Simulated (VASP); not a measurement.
# BaZn (Pm-3m) in VASP: a series of runs

BaZn is run at these levels: PBEsol; tasks: relaxation of cell and atoms.

All numbers are computed with VASP 6.6.1; they aren't measurements. Logs are shortened: lines on timing, memory, paths and dates and some standing lists are left out, and cuts for length are marked.

**1. The cell of the first run**

Symmetry: Pm-3m, No. 221, cubic system. Conventional cell: a = 3.993 Å, b = 3.993 Å, c = 3.993 Å, α = 90.00°, β = 90.00°, γ = 90.00°. Within 4.5 Å of Ba (site symmetry m-3m) lie 8 Zn at 3.46 Å and 6 Ba at 3.99 Å. Zn (site symmetry m-3m) has 8 Ba at 3.46 Å and 6 Zn at 3.99 Å within 4.5 Å.

**2. Relaxation of cell and atoms, PBEsol, target pressure 10 GPa, at which the enthalpy is minimised**

Input file INCAR:

```
  ALGO = Normal
  EDIFF = 1E-6
  EDIFFG = -0.002
  ENCUT = 600
  GGA = PS
  IBRION = 2
  ISIF = 3
  ISMEAR = -1
  LASPH = True
  LCHARG = False
  LREAL = False
  LWAVE = False
  NELM = 80
  NSW = 100
  PREC = Accurate
  PSTRESS = 100.0
  SIGMA = 0.1
```

Input file KPOINTS:

```
k-points
0
Gamma
  12 12 12
```

Input file POSCAR:

```
BaZn
1.0
    3.9929925956      0.0000000000      0.0000000000
    0.0000000000      3.9929925956      0.0000000000
    0.0000000000      0.0000000000      3.9929925956
Ba Zn
1 1
Direct
    0.0000000000      0.0000000000      0.0000000000
    0.5000000000      0.5000000000      0.5000000000
```

Potentials or basis: VASP PAW PBE potentials, release 64 (Ba_sv, Zn).

Launch:

```console
$ cat potpaw_PBE.64/Ba_sv/POTCAR potpaw_PBE.64/Zn/POTCAR > POTCAR
$ mpirun -np 1 vasp_std > vasp.out
```

OUTCAR:

```text
EDIFF = 1E-6
   EDIFFG = -0.002
   ENCUT = 600
   GGA = PS
   IBRION = 2
   ISIF = 3
   ISMEAR = -1
   LASPH = True
   LREAL = False
   NELM = 80
   NSW = 100
   PREC = Accurate
   PSTRESS = 100.0

 ion  position               nearest neighbor table
   1  0.000  0.000  0.000-   2 3.46   2 3.46   2 3.46   2 3.46   2 3.46   2 3.46   2 3.46   2 3.46

   2  0.500  0.500  0.500-   1 3.46   1 3.46   1 3.46   1 3.46   1 3.46   1 3.46   1 3.46   1 3.46

  LATTYP: Found a simple cubic cell.
 ALAT       =     3.9929925956

  Lattice vectors:

 A1 = (   3.9929925956,   0.0000000000,   0.0000000000)
 A2 = (   0.0000000000,   3.9929925956,   0.0000000000)
 A3 = (   0.0000000000,   0.0000000000,   3.9929925956)

Analysis of symmetry for initial positions (statically):
=====================================================================
 Subroutine PRICEL returns:
 Original cell was already a primitive cell.

 Routine SETGRP: Setting up the symmetry group for a
 simple cubic supercell.

 Subroutine GETGRP returns: Found 48 space group operations
 (whereof 48 operations were pure point group operations)
 out of a pool of 48 trial point group operations.

The static configuration has the point symmetry O_h .

Analysis of symmetry for dynamics (positions and initial velocities):
=====================================================================
 Subroutine PRICEL returns:
 Original cell was already a primitive cell.

 Routine SETGRP: Setting up the symmetry group for a
 simple cubic supercell.

 Subroutine GETGRP returns: Found 48 space group operations
 (whereof 48 operations were pure point group operations)
 out of a pool of 48 trial point group operations.

The dynamic configuration has the point symmetry O_h .

 Subroutine INISYM returns: Found 48 space group operations
 (whereof 48 operations are pure point group operations),
 and found     1 'primitive' translations

----------------------------------------------------------------------------------------

                                     Primitive cell

  volume of cell :      63.6642

  direct lattice vectors                    reciprocal lattice vectors
     3.992992596  0.000000000  0.000000000     0.250438731  0.000000000  0.000000000
     0.000000000  3.992992596  0.000000000     0.000000000  0.250438731  0.000000000
     0.000000000  0.000000000  3.992992596     0.000000000  0.000000000  0.250438731

  length of vectors
     3.992992596  3.992992596  3.992992596     0.250438731  0.250438731  0.250438731

  position of ions in fractional coordinates (direct lattice)
     0.000000000  0.000000000  0.000000000
     0.500000000  0.500000000  0.500000000

  ion indices of the primitive-cell ions
   primitive index   ion index
                 1           1
                 2           2

----------------------------------------------------------------------------------------

 KPOINTS: k-points

Automatic generation of k-mesh.
 Grid dimensions read from file:
 generate k-points for:   12   12   12

 Generating k-lattice:

  Cartesian coordinates                     Fractional coordinates (reciprocal lattice)
     0.020869894  0.000000000  0.000000000     0.083333333  0.000000000  0.000000000
     0.000000000  0.020869894  0.000000000     0.000000000  0.083333333  0.000000000
     0.000000000  0.000000000  0.020869894     0.000000000  0.000000000  0.083333333

  Length of vectors
     0.020869894  0.020869894  0.020869894

  Shift w.r.t. Gamma in fractional coordinates (k-lattice)
     0.000000000  0.000000000  0.000000000

 Subroutine IBZKPT returns following result:
 ===========================================

 Found     84 irreducible k-points:

 Following reciprocal coordinates:
            Coordinates               Weight
  0.000000  0.000000  0.000000      1.000000
  0.083333  0.000000  0.000000      6.000000
  0.166667  0.000000  0.000000      6.000000
  0.250000  0.000000  0.000000      6.000000
  0.333333  0.000000  0.000000      6.000000
  0.416667  0.000000  0.000000      6.000000
[... 16 lines left out ...]
  0.333333  0.333333  0.000000     12.000000
  0.416667  0.333333  0.000000     24.000000
 [... further k-points ...]
   k-points           NKPTS =     84   k-points in BZ     NKDIM =     84   number of bands    NBANDS=     15
   number of dos      NEDOS =    301   number of ions     NIONS =      2
   total plane-waves  NPLWV =  32768
   dimension x,y,z NGX =    32 NGY =   32 NGZ =   32
   dimension x,y,z NGXF=    64 NGYF=   64 NGZF=   64
   ions per type =               1   1
   NGX,Y,Z   is equivalent  to a cutoff of  13.32, 13.32, 13.32 a.u.
   NGXF,Y,Z  is equivalent  to a cutoff of  26.65, 26.65, 26.65 a.u.
 SYSTEM =  unknown system
   PREC   = accura    normal or accurate (medium, high low for compatibility)
   ISTART =      0    job   : 0-new  1-cont  2-samecut
   ICHARG =      2    charge: 1-file 2-atom 10-const
   ISPIN  =      1    spin polarized calculation?
   LNONCOLLINEAR =      F non collinear calculations
   LSORBIT =      F    spin-orbit coupling
   LASPH  =      T    aspherical Exc in radial PAW
   ENCUT  =  600.0 eV  44.10 Ry    6.64 a.u.   7.97  7.97  7.97*2*pi/ulx,y,z
   NELM   =     80;   NELMIN=  2; NELMDL= -5     # of ELM steps
   EDIFF  = 0.1E-05   stopping-criterion for ELM
   LREAL  =      F    real-space projection
   EDIFFG = -.2E-02   stopping-criterion for IOM
   NSW    =    100    number of steps for IOM
   IBRION =      2    ionic relax: 0-MD 1-quasi-New 2-CG
   NFREE  =      1    steps in history (QN), initial steepest desc. (CG)
   ISIF   =      3    stress and relaxation
   ISYM   =      2    0-nonsym 1-usesym 2-fastsym
   POTIM  = 0.5000    time-step for ionic-motion
   TEBEG  =    0.0;   TEEND  =   0.0 temperature during run
   PSTRESS=  100.0 pullay stress
   NELECT =      22.0000    total number of electrons
   NUPDOWN=      -1.0000    fix difference up-down
   EMIN   =  10.00;   EMAX   =-10.00  energy-range for DOS
   EFERMI =   0.00;   METHOD = LEGACY
   ISMEAR =    -1;   SIGMA  =   0.10  broadening in eV -4-tet -1-fermi 0-gaus
   EFERMI_NEDOS =   21; number of points for ismear=-14 and -15
   IALGO  =     38    algorithm
   IMIX   =      4    mixing-type and parameters
     AMIX     =   0.40;   BMIX     =  1.00
     AMIX_MAG =   1.60;   BMIX_MAG =  1.00
  volume/ion in A,a.u.               =      31.83       214.81
  Fermi-wavevector in a.u.,A,eV,Ry     =   1.148816  2.170948 17.956679  1.319779
  Thomas-Fermi vector in A             =   2.285489
   LORBIT       =      0    0 simple, 1 ext, 2 COOP (PROOUT), +10 PAW based schemes
   GGA     = PS    functional components
   LHFCALC =     F    Hartree Fock is set to
   AEXX    =    0.0000 exact exchange contribution
   IVDW    =     0    specifies the selected vdW correction
   LEPSILON=     F    determine dielectric tensor
   LRPA    =     F    only Hartree local field effects (RPA)
 conjugate gradient relaxation of ions
 non-spin polarized calculation
  energy-cutoff  :      600.00
  volume of cell :       63.66
 maximum number of plane-waves:      2176
 NGX is ok and might be reduce to    32
   NGX = 15   NGY = 15   NGZ = 15

--------------------------------------- Ionic step        1  -------------------------------------------

 number of electron      22.0000023 magnetization

 Free energy of the ion-electron system (eV)
  ---------------------------------------------------
  ext. energy  EPLUGINS =         0.00000000
  ---------------------------------------------------
  free energy    TOTEN  =        -3.99108973 eV

  energy without entropy =       -3.94040359  energy(sigma->0) =       -3.96574666

 E-fermi :   2.2962     XC(G=0):  -9.2713

 val. band max:        2.2924209086   @ k =   0.2500   0.1667   0.0000
 cond. band min:       2.3364325744   @ k =   0.5000   0.4167   0.1667
 fundamental gap:      0.0440116658
 Fermi energy:         2.2962083082

 k-point     1 :       0.0000    0.0000    0.0000
  band No.  band energies     occupation
      1     -25.8567      2.00000
      2     -10.7800      2.00000
      3     -10.7800      2.00000
      4     -10.7800      2.00000
      5      -4.7436      2.00000
      6      -4.7436      2.00000
      7      -4.6634      2.00000
      8      -4.6634      2.00000
      9      -4.6634      2.00000
     10      -3.1763      2.00000
     11       2.7643      0.01838
     12       2.7643      0.01838
     13       6.3686      0.00000
     14       6.3686      0.00000
     15       6.3686      0.00000
[... 397 lines left out ...]
 k-point    24 :       0.4167    0.3333    0.0000
  band No.  band energies     occupation
      1     -25.7605      2.00000
      2     -11.4050      2.00000
      3     -11.2527      2.00000
      4     -10.6553      2.00000
      5      -4.7128      2.00000
      6      -4.7023      2.00000
      7      -4.6930      2.00000
      8      -4.6815      2.00000
      9      -4.6154      2.00000
     10      -1.4029      2.00000
     11       1.9138      1.95724
     12       3.2458      0.00015
     13       4.2110      0.00000
     14       4.9883      0.00000
     15       5.9736      0.00000

 [... further k-points ...]

------------------------ aborting loop because EDIFF is reached ----------------------------------------

  FORCE on cell =-STRESS in cart. coord.  units (eV):
  Direction    XX          YY          ZZ          XY          YZ          ZX
  --------------------------------------------------------------------------------------
  -------------------------------------------------------------------------------------
  Total        0.1537524      0.1537524      0.1537524      0.0000000      0.0000000      0.0000000
  in kB        3.8693404      3.8693404      3.8693404      0.0000000      0.0000000      0.0000000
  external PRESSURE =     -96.1306596 kB  Pullay stress =     100.0000000 kB
[... 93 lines left out ...]
  FREE ENERGIE OF THE ION-ELECTRON SYSTEM (eV)
  ---------------------------------------------------
  free  energy   TOTEN  =        -3.6352210247 eV

  energy  without entropy=       -3.5883219505  energy(sigma->0) =       -3.61177149

  enthalpy is  TOTEN    =        -0.4793054376 eV   P V=        3.1559155871

[... ionic steps 4 to 15 ...]

--------------------------------------- Ionic step       16  -------------------------------------------

 number of electron      22.0000007 magnetization

------------------------ aborting loop because EDIFF is reached ----------------------------------------

  FORCE on cell =-STRESS in cart. coord.  units (eV):
  Direction    XX          YY          ZZ          XY          YZ          ZX
  --------------------------------------------------------------------------------------
  -------------------------------------------------------------------------------------
  Total        3.1416255      3.1416255      3.1416255     -0.0000000     -0.0000000     -0.0000000
  in kB       99.3979964     99.3979964     99.3979964     -0.0000000     -0.0000000     -0.0000000
  external PRESSURE =      -0.6020036 kB  Pullay stress =     100.0000000 kB
[... 61 lines left out ...]
  enthalpy is  TOTEN    =        -0.4793140347 eV   P V=        3.1589301444

--------------------------------------- Ionic step       18  -------------------------------------------

 number of electron      22.0000007 magnetization

 Free energy of the ion-electron system (eV)
  ---------------------------------------------------
  ext. energy  EPLUGINS =         0.00000000
  ---------------------------------------------------
  free energy    TOTEN  =        -3.63855824 eV

  energy without entropy =       -3.59165870  energy(sigma->0) =       -3.61510847

 E-fermi :   3.4511     XC(G=0): -10.2715

 val. band max:        3.4499896604   @ k =   0.5000   0.4167   0.1667
 cond. band min:       3.4562299739   @ k =   0.5000   0.4167   0.1667
 fundamental gap:      0.0062403135
 Fermi energy:         3.4510607895

 k-point     1 :       0.0000    0.0000    0.0000
  band No.  band energies     occupation
      1     -24.5124      2.00000
      2      -9.2179      2.00000
      3      -9.2179      2.00000
      4      -9.2179      2.00000
      5      -3.9212      2.00000
      6      -3.9212      2.00000
      7      -3.7588      2.00000
      8      -3.7588      2.00000
      9      -3.7588      2.00000
     10      -2.4673      2.00000
     11       3.6708      0.19999
     12       3.6708      0.19999
     13       8.4405      0.00000
     14       8.4405      0.00000
     15       8.4405      0.00000
[... 397 lines left out ...]
 k-point    24 :       0.4167    0.3333    0.0000
  band No.  band energies     occupation
      1     -24.2779      2.00000
      2     -10.4017      2.00000
      3     -10.1127      2.00000
      4      -8.9675      2.00000
      5      -3.8535      2.00000
      6      -3.8257      2.00000
      7      -3.8136      2.00000
      8      -3.7835      2.00000
      9      -3.6802      2.00000
     10      -0.5309      2.00000
     11       3.2007      1.84882
     12       4.9081      0.00000
     13       5.7738      0.00000
     14       6.4463      0.00000
     15       7.6827      0.00000

 [... further k-points ...]

------------------------ aborting loop because EDIFF is reached ----------------------------------------

  FORCE on cell =-STRESS in cart. coord.  units (eV):
  Direction    XX          YY          ZZ          XY          YZ          ZX
  --------------------------------------------------------------------------------------
  -------------------------------------------------------------------------------------
  Total        3.1570913      3.1570913      3.1570913      0.0000000      0.0000000     -0.0000000
  in kB       99.9318548     99.9318548     99.9318548      0.0000000      0.0000000     -0.0000000
  external PRESSURE =      -0.0681452 kB  Pullay stress =     100.0000000 kB
[... 17 lines left out ...]
  FREE ENERGIE OF THE ION-ELECTRON SYSTEM (eV)
  ---------------------------------------------------
  free  energy   TOTEN  =        -3.6385582362 eV

  energy  without entropy=       -3.5916586963  energy(sigma->0) =       -3.61510847

  enthalpy is  TOTEN    =        -0.4793140682 eV   P V=        3.1592441680

 reached required accuracy - stopping structural energy minimisation
```

Run time: 3.2 min. Hardware: 1 thread of Intel Xeon 6975P-C (Granite Rapids), shared host; peak memory 0.27 GiB.

Results:

* Free energy: -3.6386 eV
* Relaxed volume: 25.31 Å³/atom
* Relaxed cell: a = 3.699 Å, b = 3.699 Å, c = 3.699 Å, α = 90.00°, β = 90.00°, γ = 90.00°
* Space group after relaxing (to 0.1 Å): Pm-3m (No. 221)
* Energy change on relaxing (the run minimises the enthalpy): +176.3 meV/atom
* Ionic steps: 18
* Pressure after relaxing: 10.0 GPa
* Band gap on the k mesh: zero (bands 11 and 12 overlap by 3.27 eV)

Step by step:
| step | energy change (eV) | largest force (eV/Å) | pressure (GPa) | volume (Å³) |
| --- | --- | --- | --- | --- |
| 1 | 0.0000 | 0.0000 | 0.39 | 63.66 |
| 2 | 0.5753 | 0.0000 | 14.13 | 47.64 |
| 3 | 0.3559 | 0.0000 | 10.07 | 50.56 |
| 4 | 0.3409 | 0.0000 | 9.75 | 50.81 |
| 5 | 0.3412 | 0.0000 | 9.76 | 50.80 |
| 6 | 0.3423 | 0.0000 | 9.80 | 50.78 |
| 7 | 0.3423 | 0.0000 | 9.80 | 50.78 |
| 8 | 0.3424 | 0.0000 | 9.80 | 50.78 |
| 9 | 0.3425 | 0.0000 | 9.82 | 50.78 |
| 10 | 0.3427 | 0.0000 | 9.83 | 50.78 |
| 11 | 0.3430 | 0.0000 | 9.80 | 50.77 |
| 12 | 0.3438 | 0.0000 | 9.83 | 50.76 |
| 13 | 0.3453 | 0.0000 | 9.86 | 50.73 |
| 14 | 0.3484 | 0.0000 | 9.94 | 50.68 |
| 15 | 0.3546 | 0.0000 | 10.08 | 50.58 |
| 16 | 0.3511 | 0.0000 | 9.94 | 50.64 |
| 17 | 0.3528 | 0.0000 | 10.01 | 50.61 |
| 18 | 0.3525 | 0.0000 | 9.99 | 50.62 |

Final structure:
```cif
data_structure
_symmetry_space_group_name_H-M 'P 1'
_symmetry_Int_Tables_number 1
_cell_length_a 3.6991
_cell_length_b 3.6991
_cell_length_c 3.6991
_cell_angle_alpha 90.000
_cell_angle_beta 90.000
_cell_angle_gamma 90.000
_cell_volume 50.62
loop_
_atom_site_label
_atom_site_type_symbol
_atom_site_fract_x
_atom_site_fract_y
_atom_site_fract_z
_atom_site_occupancy
Ba1 Ba 0.00000 0.00000 0.00000 1
Zn1 Zn 0.50000 0.50000 0.50000 1
```

Caveat: the cell is relaxed towards a set pressure, so the run minimises the enthalpy, not the energy; the volume moved by over 15 % at a fixed basis, so the end points are rough; the PAW data sets were made with another functional, which shifts forces and pressure a little; spin-orbit coupling is left out, which moves the levels of the heavy elements.

**3. Relaxation of cell and atoms, PBEsol, target pressure 15 GPa, at which the enthalpy is minimised**

Input file INCAR:

```
ALGO = Normal ; EDIFF = 1E-6
EDIFFG = -0.002 ; ENCUT = 600
GGA = PS ; IBRION = 2
ISIF = 3 ; ISMEAR = -1
LASPH = T ; LCHARG = F
LREAL = F ; LWAVE = F
NELM = 80 ; NSW = 100
PREC = Accurate ; PSTRESS = 150.0
SIGMA = 0.1
```

KPOINTS is that of step 2.

POSCAR is that of step 2.

Potentials or basis: VASP PAW PBE potentials, release 64 (Ba_sv, Zn).

Launch:

```console
$ cat potpaw_PBE.64/Ba_sv/POTCAR potpaw_PBE.64/Zn/POTCAR > POTCAR
$ mpirun -np 1 vasp_std > vasp.out
```

Wall time 2.7 min (1 thread of Intel Xeon 6975P-C (Granite Rapids), shared host); peak memory 0.26 GiB.

The run converged. Its results:

| Quantity | Value |
| --- | --- |
| Free energy | -3.3698 eV |
| Relaxed volume | 23.57 Å³/atom |
| Relaxed cell | a = 3.612 Å, b = 3.612 Å, c = 3.612 Å, α = 90.00°, β = 90.00°, γ = 90.00° |
| Space group after relaxing (to 0.1 Å) | Pm-3m (No. 221) |
| Energy change on relaxing (the run minimises the enthalpy) | +310.7 meV/atom |
| Ionic steps | 8 |
| Pressure after relaxing | 15.0 GPa |
| Band gap on the k mesh | zero (bands 11 and 12 overlap by 3.59 eV) |

The path:
| step | energy change (eV) | largest force (eV/Å) | pressure (GPa) | volume (Å³) |
| --- | --- | --- | --- | --- |
| 1 | 0.0000 | 0.0000 | 0.39 | 63.66 |
| 2 | 1.5297 | 0.0000 | 30.47 | 40.48 |
| 3 | 0.6104 | 0.0000 | 14.78 | 47.25 |
| 4 | 0.6381 | 0.0000 | 15.29 | 46.95 |
| 5 | 0.6127 | 0.0000 | 14.81 | 47.22 |
| 6 | 0.6226 | 0.0000 | 15.06 | 47.12 |
| 7 | 0.6201 | 0.0000 | 14.94 | 47.14 |
| 8 | 0.6213 | 0.0000 | 14.99 | 47.13 |

Final structure:
```xyz
2
Lattice="3.6122 0.0000 0.0000 0.0000 3.6122 0.0000 0.0000 0.0000 3.6122" Properties=species:S:1:pos:R:3 pbc="T T T"
Ba    0.0000    0.0000    3.6122
Zn    1.8061    1.8061    1.8061
```

Levels at points of the mesh, in eV from the Fermi level:
| k point | band 7 | band 8 | band 9 | band 10 | band 11 | band 12 | band 13 | band 14 | band 15 |
| --- | --- | --- | --- | --- | --- | --- | --- | --- | --- |
| (0.00, 0.00, 0.00) | -7.32 | -7.32 | -7.32 | -6.03 | 0.11 | 0.11 | 5.33 | 5.33 | 5.33 |
| (0.50, 0.00, 0.00) | -7.25 | -7.25 | -7.25 | -2.58 | -2.18 | 0.81 | 1.73 | 1.73 | 6.69 |
| (0.50, 0.50, 0.00) | -7.41 | -7.41 | -7.20 | -4.59 | 1.31 | 1.70 | 1.70 | 3.98 | 3.98 |
| (0.50, 0.50, 0.50) | -7.21 | -7.19 | -7.19 | -2.28 | -2.28 | -2.28 | -1.41 | 9.05 | 9.05 |

Caveat: the cell is relaxed towards a set pressure, so the run minimises the enthalpy, not the energy; the volume moved by over 15 % at a fixed basis, so the end points are rough; the PAW data sets were made with another functional, which shifts forces and pressure a little; spin-orbit coupling is left out, which moves the levels of the heavy elements.

(Part 1 of 2 ends here.)

The gap in the log of VASP goes by the Fermi energy; the results here count the filled bands.